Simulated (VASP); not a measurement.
# ZnCu3H6Cl2O6 (Herbertsmithite): pressure against volume, fitted and tested on a withheld row

System: ZnCu3H6Cl2O6 (Herbertsmithite), 1 Zn, 3 Cu, 6 H, 2 Cl and 6 O in the cell, space group R-3m. From the study “A VASP study of ZnCu3H6Cl2O6 (Herbertsmithite) (r2SCAN): structure first, properties next”.

Method: r2SCAN, no spin polarisation; plane waves and PAW (Zn, Cu, H, Cl, O) (VASP 6.6.1). Settings shared by all rows: PAW release PBE 64, 5×5×5 k-mesh, ENCUT 520 eV, ISMEAR 0, SIGMA 0.05 eV. A metal found without U or exact exchange in such a compound may be an artefact of the functional and of the small cell. Magnetism was not tested. With an odd electron count and no spin the cell is a metal by construction. No search among competing phases was made, and a listed structure need not be the one stable at ambient conditions. All values are for a static lattice at zero temperature.

Each row is one run; the cell is scaled evenly and the fractional positions agree within 0.0002.

Computed values, one withheld:

| volume (Å³/atom) | pressure (GPa) |
| --- | --- |
| 9.881 | ? |
| 10.091 | 5.15 |
| 10.301 | 2.45 |
| 10.512 | 0.02 |
| 10.722 | -2.14 |
| 10.932 | -4.08 |
| 11.142 | -5.85 |

**Question.** Fit the rows given and predict the pressure at volume = 9.881 Å³/atom.

**Law.** The bulk modulus is B = −dP/d ln V, and it changes with volume, so the pressure is fitted as a parabola in u = ln(V/10.512). In symbols, P = c0 + c1 u + c2 u², with pressure in GPa.

**Fit.** Least squares on 6 rows gives c0 = 0.031423, c1 = -115.007 and c2 = 243.812.

| volume (Å³/atom) | u | computed | fit | computed − fit |
| --- | --- | --- | --- | --- |
| 10.091 | -0.040874 | 5.15 | 5.139 | 0.011 |
| 10.301 | -0.020276 | 2.45 | 2.464 | -0.014 |
| 10.512 | 0 | 0.02 | 0.031 | -0.011 |
| 10.722 | 0.01978 | -2.14 | -2.148 | 0.008 |
| 10.932 | 0.039177 | -4.08 | -4.100 | 0.020 |
| 11.142 | 0.058204 | -5.85 | -5.837 | -0.013 |

At V = 10.512, where u = 0, the slope gives B = −dP/d ln V = 115 GPa. The fit crosses zero pressure at u = 2.7e-4, V = 10.51 Å³/atom.

Shape and fractional positions are held, so this modulus can lie above that of a cell free to relax.

**Prediction.** At volume = 9.881 Å³/atom, u = -0.061904, so the law predicts 8.085 GPa. The computed value is 8.16 GPa, 0.075 above the prediction (0.9 % of it). The row lies beyond the fitted rows, so this is an extrapolation. The miss is 5.6 times the rms residual of the fit, 0.013.

Wall times in the study that this comes from, which may hold more runs than are used here (VASP, SCF, r2SCAN, ZnCu3H6Cl2O6, 18 atoms, k-mesh 5×5×5, cutoff 520 eV): 7 runs, 2.2 to 2.4 min each, on 8 MPI ranks of AMD EPYC 9R45 (Zen 5), shared host.

[Hosts, paths, dates, database ids (printed as entryN), source tags and the programs' standing remarks are cut or masked in the printed files.]

[A measured line is paired with the nearest computed mode of its activity, which favours agreement.]

[In band tables of VASP the shares of atoms and orbitals are scaled to a sum of 1 inside the atoms' spheres.]
